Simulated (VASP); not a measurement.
# TiTc (R-3m) in VASP: further runs

TiTc is run at these levels: PBEsol; tasks: electric field gradients.

Program: VASP 6.6.1. These are calculated values, not measurements. Logs are shortened: lines on timing, memory, paths and dates and some standing lists are left out, and cuts for length are marked.

## Step 1: The cell of the first run

Symmetry: R-3m, No. 166, trigonal system. Conventional cell: a = 4.442 Å, b = 4.442 Å, c = 5.279 Å, α = 90.00°, β = 90.00°, γ = 120.00°. Ti (site symmetry -3m) has 8 Tc at 2.64 to 2.71 Å and 6 Ti at 3.11 Å within 3.5 Å. Tc (site symmetry -3m) has 8 Ti at 2.64 to 2.71 Å and 6 Tc at 3.11 Å within 3.5 Å.

## Step 2: Electric field gradients, PBEsol (equal xy, yz and zx shear strains of -2 %)

Contents of INCAR:

```
PREC = Accurate
ENCUT = 520
EDIFF = 1E-8
ISMEAR = -1
SIGMA = 0.08
LREAL = False
LASPH = True
NELM = 100
ALGO = Normal
ISIF = 2
LWAVE = False
LCHARG = False
GGA = PS
LEFG = True
NBANDS = 20
```

Contents of KPOINTS:

```
Automatic mesh
0
Gamma
  12 12 12
```

Contents of POSCAR:

```
TiTc
1.0
    3.1100000000     -0.0311000000     -0.0311000000
   -0.0311000000      3.1100000000     -0.0311000000
   -0.0311000000     -0.0311000000      3.1100000000
Ti Tc
1 1
Direct
    0.5000000000      0.5000000000      0.5000000000
    0.0000000000      0.0000000000      0.0000000000
```

Potentials or basis: VASP PAW PBE potentials, release 64 (Ti_sv, Tc_pv).

The run is started by

```
$ cat potpaw_PBE.64/Ti_sv/POTCAR potpaw_PBE.64/Tc_pv/POTCAR > POTCAR
$ mpirun -np 1 vasp_std > vasp.out
```

OUTCAR:

```text
PREC = Accurate
   ENCUT = 520
   EDIFF = 1E-8
   ISMEAR = -1
   LREAL = False
   LASPH = True
   NELM = 100
   ISIF = 2
   GGA = PS

 ion  position               nearest neighbor table
   1  0.500  0.500  0.500-   2 2.64   2 2.64   2 2.71   2 2.71   2 2.71   2 2.71   2 2.71   2 2.71

   2  0.000  0.000  0.000-   1 2.64   1 2.64   1 2.71   1 2.71   1 2.71   1 2.71   1 2.71   1 2.71

  LATTYP: Found a trigonal (rhomboedric) cell.
 ALAT       =     3.1103109845
 COS(alpha) =    -0.0198960208

  Lattice vectors:

 A1 = (   3.1100000000,  -0.0311000000,  -0.0311000000)
 A2 = (  -0.0311000000,   3.1100000000,  -0.0311000000)
 A3 = (  -0.0311000000,  -0.0311000000,   3.1100000000)

Analysis of symmetry for initial positions (statically):
=====================================================================
 Subroutine PRICEL returns:
 Original cell was already a primitive cell.

 Routine SETGRP: Setting up the symmetry group for a
 trigonal (rhombohedral) supercell.

 Subroutine GETGRP returns: Found 12 space group operations
 (whereof 12 operations were pure point group operations)
 out of a pool of 12 trial point group operations.

The static configuration has the point symmetry D_3d.

Analysis of symmetry for dynamics (positions and initial velocities):
=====================================================================
 Subroutine PRICEL returns:
 Original cell was already a primitive cell.

 Routine SETGRP: Setting up the symmetry group for a
 trigonal (rhombohedral) supercell.

 Subroutine GETGRP returns: Found 12 space group operations
 (whereof 12 operations were pure point group operations)
 out of a pool of 12 trial point group operations.

The dynamic configuration has the point symmetry D_3d.

 Subroutine INISYM returns: Found 12 space group operations
 (whereof 12 operations are pure point group operations),
 and found     1 'primitive' translations

----------------------------------------------------------------------------------------

                                     Primitive cell

  volume of cell :      30.0711

  direct lattice vectors                    reciprocal lattice vectors
     3.110000000 -0.031100000 -0.031100000     0.321608380  0.003248569  0.003248569
    -0.031100000  3.110000000 -0.031100000     0.003248569  0.321608380  0.003248569
[... 124 lines left out ...]
 Free energy of the ion-electron system (eV)
  ---------------------------------------------------
  ext. energy  EPLUGINS =         0.00000000
  ---------------------------------------------------
  free energy    TOTEN  =       -20.55910056 eV

  energy without entropy =      -20.52419459  energy(sigma->0) =      -20.54164757

 E-fermi :  10.3643     XC(G=0): -13.0025

 val. band max:       10.3426681118   @ k =   0.2500   0.2500  -0.0000
 cond. band min:      10.3676964444   @ k =   0.5000   0.0833   0.0833
 fundamental gap:      0.0250283326
 Fermi energy:        10.3643165850

 k-point     1 :       0.0000    0.0000    0.0000
  band No.  band energies     occupation
      1     -45.7157      2.00000
      2     -27.6995      2.00000
      3     -27.6792      2.00000
      4     -27.6792      2.00000
      5     -21.9520      2.00000
      6     -21.9520      2.00000
[... 541 lines left out ...]
     19      15.2510      0.00000
     20      23.7503      0.00000

 [... further k-points ...]

------------------------ aborting loop because EDIFF is reached ----------------------------------------

  FORCE on cell =-STRESS in cart. coord.  units (eV):
  Direction    XX          YY          ZZ          XY          YZ          ZX
  --------------------------------------------------------------------------------------
  -------------------------------------------------------------------------------------
  Total       -1.5397767     -1.5397767     -1.5397767      0.2307875      0.2307875      0.2307875
  in kB      -82.0386186    -82.0386186    -82.0386186     12.2962530     12.2962530     12.2962530
  external PRESSURE =     -82.0386186 kB  Pullay stress =       0.0000000 kB

 VOLUME and BASIS-vectors are now :
 -----------------------------------------------------------------------------
  energy-cutoff  :      520.00
  volume of cell :       30.07
      direct lattice vectors                 reciprocal lattice vectors
     3.110000000 -0.031100000 -0.031100000     0.321608380  0.003248569  0.003248569
    -0.031100000  3.110000000 -0.031100000     0.003248569  0.321608380  0.003248569
    -0.031100000 -0.031100000  3.110000000     0.003248569  0.003248569  0.321608380

 POSITION                                       TOTAL-FORCE (eV/Angst)
 -----------------------------------------------------------------------------------
      1.52390      1.52390      1.52390        -0.000000     -0.000000      0.000000
      0.00000      0.00000      0.00000         0.000000      0.000000      0.000000
 -----------------------------------------------------------------------------------
    total drift:                                0.000000      0.000000     -0.000000

  FREE ENERGIE OF THE ION-ELECTRON SYSTEM (eV)
  ---------------------------------------------------
  free  energy   TOTEN  =       -20.5591005563 eV

  energy  without entropy=      -20.5241945863  energy(sigma->0) =      -20.54164757

 Electric field gradients (V/A^2)
---------------------------------------------------------------------
 ion       V_xx      V_yy      V_zz      V_xy      V_xz      V_yz
---------------------------------------------------------------------
   1       0.000     0.000    -0.000     0.112     0.112     0.112
   2      -0.000     0.000     0.000     6.460     6.460     6.460
---------------------------------------------------------------------

 Electric field gradients after diagonalization (V/A^2)
 (convention: |V_zz| > |V_xx| > |V_yy|)
----------------------------------------------------------------------
 ion       V_xx      V_yy      V_zz     asymmetry (V_yy - V_xx)/ V_zz
----------------------------------------------------------------------
   1      -0.112    -0.112     0.223       0.000
   2      -6.460    -6.460    12.920       0.000
----------------------------------------------------------------------

           NMR quadrupolar parameters

 Cq : quadrupolar parameter    Cq=e*Q*V_zz/h
 eta: asymmetry parameters     (V_yy - V_xx)/ V_zz
 Q  : nuclear electric quadrupole moment in mb (millibarn)
----------------------------------------------------------------------
 ion       Cq(MHz)       eta       Q (mb)
----------------------------------------------------------------------
   1       0.001       0.000       1.000
   2       0.031       0.000       1.000
----------------------------------------------------------------------
```

stdout:

```text
POSCAR found type information on POSCAR TiTc
 POSCAR found :  2 types and       2 ions
 scaLAPACK will be used
 -----------------------------------------------------------------------------
|                                                                             |
|                                                                             |
|     You enforced a specific xc type in the INCAR file but a different       |
|     I HOPE YOU KNOW WHAT YOU ARE DOING!                                     |
|                                                                             |
 -----------------------------------------------------------------------------

 LDA part: xc-table for (Slater+PW92), standard interpolation
 POSCAR, INCAR and KPOINTS ok, starting setup
 FFT: planning ... GRIDC
 FFT: planning ... GRID_SOFT
 FFT: planning ... GRID
 WAVECAR not read
 entering main loop
ion   1

ion   2
```

It took 57 s on 1 thread of Intel Xeon 8481C, shared host; peak memory 0.23 GiB.

What came out:

```
Free energy                             : -20.5591 eV
Pressure                                : -8.2 GPa
Band gap on the k mesh                  : zero (an odd number of electrons rules out a gap without spin polarisation)
Largest electric field gradient by atom : Ti +0.2; Tc +12.9 V/Å²
```

Electric field gradients, principal values (V/Å²):
| atom | least | middle | greatest (by size) |
| --- | --- | --- | --- |
| 1 Ti | -0.112 | -0.112 | 0.223 |
| 2 Tc | -6.460 | -6.460 | 12.920 |

Caveat: the cell differs from its parent crystal (equal xy, yz and zx shear strains of -2 %); the cell stands under tension; without QUAD_EFG the Cq values of the log hold for a quadrupole moment of 1 mb, not for the nuclei; the PAW data sets were made with another functional, which shifts forces and pressure a little.

## Step 3: Electric field gradients, PBEsol (equal xy, yz and zx shear strains of -1 %)

Contents of INCAR:

```
SYSTEM = TiTc
ALGO = Normal
EDIFF = 1E-8
ENCUT = 520
GGA = PS
ISIF = 2
ISMEAR = -1
LASPH = .TRUE.
LCHARG = .FALSE.
LEFG = .TRUE.
LREAL = .FALSE.
LWAVE = .FALSE.
NBANDS = 20
NELM = 100
PREC = Accurate
SIGMA = 0.08
```

Contents of KPOINTS:

```
k-points
0
G
  12 12 12
  0 0 0
```

Contents of POSCAR:

```
TiTc
1.0
    3.1100000000     -0.0155500000     -0.0155500000
   -0.0155500000      3.1100000000     -0.0155500000
   -0.0155500000     -0.0155500000      3.1100000000
Ti Tc
1 1
Direct
    0.5000000000      0.5000000000      0.5000000000
    0.0000000000      0.0000000000      0.0000000000
```

Potentials or basis: VASP PAW PBE potentials, release 64 (Ti_sv, Tc_pv).

The run is started by

```
$ cat potpaw_PBE.64/Ti_sv/POTCAR potpaw_PBE.64/Tc_pv/POTCAR > POTCAR
$ mpirun -np 1 vasp_std > vasp.out
```

OUTCAR:

```text
SYSTEM = TiTc
   EDIFF = 1E-8
   ENCUT = 520
   GGA = PS
   ISIF = 2
   ISMEAR = -1
   LASPH = .TRUE.
   LREAL = .FALSE.
   NELM = 100
   PREC = Accurate

 ion  position               nearest neighbor table
   1  0.500  0.500  0.500-   2 2.67   2 2.67   2 2.70   2 2.70   2 2.70   2 2.70   2 2.70   2 2.70

   2  0.000  0.000  0.000-   1 2.67   1 2.67   1 2.70   1 2.70   1 2.70   1 2.70   1 2.70   1 2.70

  LATTYP: Found a trigonal (rhomboedric) cell.
 ALAT       =     3.1100777490
 COS(alpha) =    -0.0099745013

  Lattice vectors:

 A1 = (   3.1100000000,  -0.0155500000,  -0.0155500000)
 A2 = (  -0.0155500000,   3.1100000000,  -0.0155500000)
 A3 = (  -0.0155500000,  -0.0155500000,   3.1100000000)

Analysis of symmetry for initial positions (statically):
=====================================================================
 Subroutine PRICEL returns:
 Original cell was already a primitive cell.
[... 742 lines left out ...]
  energy-cutoff  :      520.00
  volume of cell :       30.08
      direct lattice vectors                 reciprocal lattice vectors
     3.110000000 -0.015550000 -0.015550000     0.321559567  0.001615877  0.001615877
    -0.015550000  3.110000000 -0.015550000     0.001615877  0.321559567  0.001615877
    -0.015550000 -0.015550000  3.110000000     0.001615877  0.001615877  0.321559567

 POSITION                                       TOTAL-FORCE (eV/Angst)
 -----------------------------------------------------------------------------------
      1.53945      1.53945      1.53945        -0.000000     -0.000000      0.000000
      0.00000      0.00000      0.00000         0.000000      0.000000      0.000000
 -----------------------------------------------------------------------------------
    total drift:                                0.000000      0.000000     -0.000000

  FREE ENERGIE OF THE ION-ELECTRON SYSTEM (eV)
  ---------------------------------------------------
  free  energy   TOTEN  =       -20.5638761238 eV

  energy  without entropy=      -20.5296710575  energy(sigma->0) =      -20.54677359

 Electric field gradients (V/A^2)
---------------------------------------------------------------------
 ion       V_xx      V_yy      V_zz      V_xy      V_xz      V_yz
---------------------------------------------------------------------
   1      -0.000    -0.000    -0.000    -0.009    -0.009    -0.009
   2       0.000    -0.000     0.000     2.954     2.954     2.954
---------------------------------------------------------------------

 Electric field gradients after diagonalization (V/A^2)
 (convention: |V_zz| > |V_xx| > |V_yy|)
----------------------------------------------------------------------
 ion       V_xx      V_yy      V_zz     asymmetry (V_yy - V_xx)/ V_zz
----------------------------------------------------------------------
   1       0.009     0.009    -0.018       0.000
   2      -2.954    -2.954     5.907       0.000
----------------------------------------------------------------------

           NMR quadrupolar parameters

 Cq : quadrupolar parameter    Cq=e*Q*V_zz/h
 eta: asymmetry parameters     (V_yy - V_xx)/ V_zz
 Q  : nuclear electric quadrupole moment in mb (millibarn)
----------------------------------------------------------------------
 ion       Cq(MHz)       eta       Q (mb)
----------------------------------------------------------------------
   1      -0.000       0.000       1.000
   2       0.014       0.000       1.000
----------------------------------------------------------------------
```

OSZICAR:

```text
N       E                     dE             d eps       ncg     rms          rms(c)
DAV:   1     0.299990252702E+03    0.29999E+03   -0.13421E+04  7632   0.143E+03
DAV:   2    -0.339265825374E+01   -0.30338E+03   -0.29556E+03  7900   0.429E+02
DAV:   3    -0.220531193461E+02   -0.18660E+02   -0.18297E+02 12776   0.103E+02
DAV:   4    -0.226808126025E+02   -0.62769E+00   -0.62522E+00  9164   0.146E+01
DAV:   5    -0.226968940346E+02   -0.16081E-01   -0.16080E-01  9592   0.200E+00    0.186E+01
DAV:   6    -0.213020829328E+02    0.13948E+01   -0.93439E+00  8004   0.284E+01    0.107E+01
DAV:   7    -0.208855232494E+02    0.41656E+00   -0.88125E+00  8420   0.193E+01    0.487E+00
DAV:   8    -0.205610966624E+02    0.32443E+00   -0.13893E+00  8760   0.878E+00    0.151E+00
DAV:   9    -0.205644289227E+02   -0.33323E-02   -0.77243E-02  8884   0.211E+00    0.576E-01
DAV:  10    -0.205638144741E+02    0.61445E-03   -0.76614E-03  8776   0.899E-01    0.915E-02
DAV:  11    -0.205639681831E+02   -0.15371E-03   -0.60548E-04  9608   0.219E-01    0.744E-02
DAV:  12    -0.205638762029E+02    0.91980E-04   -0.33293E-04  8704   0.109E-01    0.148E-02
DAV:  13    -0.205638757081E+02    0.49484E-06   -0.12945E-05  8628   0.328E-02    0.454E-03
DAV:  14    -0.205638761462E+02   -0.43814E-06   -0.14103E-06  8684   0.850E-03    0.180E-03
DAV:  15    -0.205638761169E+02    0.29292E-07   -0.18715E-07  8848   0.328E-03    0.418E-04
DAV:  16    -0.205638761238E+02   -0.69149E-08   -0.15540E-08  6352   0.121E-03
   1 F= -.20563876E+02 E0= -.20546774E+02  d E =-.342051E-01
```

stdout:

```text
POSCAR found type information on POSCAR TiTc
 POSCAR found :  2 types and       2 ions
 scaLAPACK will be used
 -----------------------------------------------------------------------------
|                                                                             |
|                                                                             |
|     You enforced a specific xc type in the INCAR file but a different       |
|     I HOPE YOU KNOW WHAT YOU ARE DOING!                                     |
|                                                                             |
 -----------------------------------------------------------------------------

 LDA part: xc-table for (Slater+PW92), standard interpolation
 POSCAR, INCAR and KPOINTS ok, starting setup
 FFT: planning ... GRIDC
 FFT: planning ... GRID_SOFT
 FFT: planning ... GRID
 WAVECAR not read
 entering main loop
ion   1

ion   2
```

Run time: 49 s. Hardware: 1 thread of Intel Xeon 8481C, shared host; peak memory 0.23 GiB.

What came out:

```
Free energy                             : -20.5639 eV
Pressure                                : -8.3 GPa
Band gap on the k mesh                  : zero (an odd number of electrons rules out a gap without spin polarisation)
Largest electric field gradient by atom : Ti -0.0; Tc +5.9 V/Å²
```

Stress tensor (GPa, compression positive):
```
-8.33  0.58  0.58
 0.58 -8.33  0.58
 0.58  0.58 -8.33
```

Levels at points of the mesh, in eV from the Fermi level:
| k point | band 11 | band 12 | band 13 | band 14 | band 15 | band 16 |
| --- | --- | --- | --- | --- | --- | --- |
| (0.00, 0.00, 0.00) | -0.35 | -0.18 | -0.18 | 2.54 | 2.54 | 4.17 |
| (0.50, 0.00, 0.00) | -0.43 | -0.42 | -0.18 | 0.97 | 1.40 | 1.41 |
| (0.50, 0.50, 0.00) | -1.94 | 1.85 | 2.02 | 2.11 | 2.18 | 2.80 |
| (0.50, 0.50, 0.50) | -0.60 | -0.60 | -0.50 | 2.21 | 2.21 | 3.60 |

Electric field gradients, principal values (V/Å²):
```
atom   least  middle  greatest (by size)
1 Ti   0.009   0.009              -0.018
2 Tc  -2.954  -2.954               5.907
```

Caveat: the cell differs from its parent crystal (equal xy, yz and zx shear strains of -1 %); the cell stands under tension; without QUAD_EFG the Cq values of the log hold for a quadrupole moment of 1 mb, not for the nuclei; the PAW data sets were made with another functional, which shifts forces and pressure a little.

(Part 1 of 2 ends here.)

The gap in the log of VASP goes by the Fermi energy; the results here count the filled bands.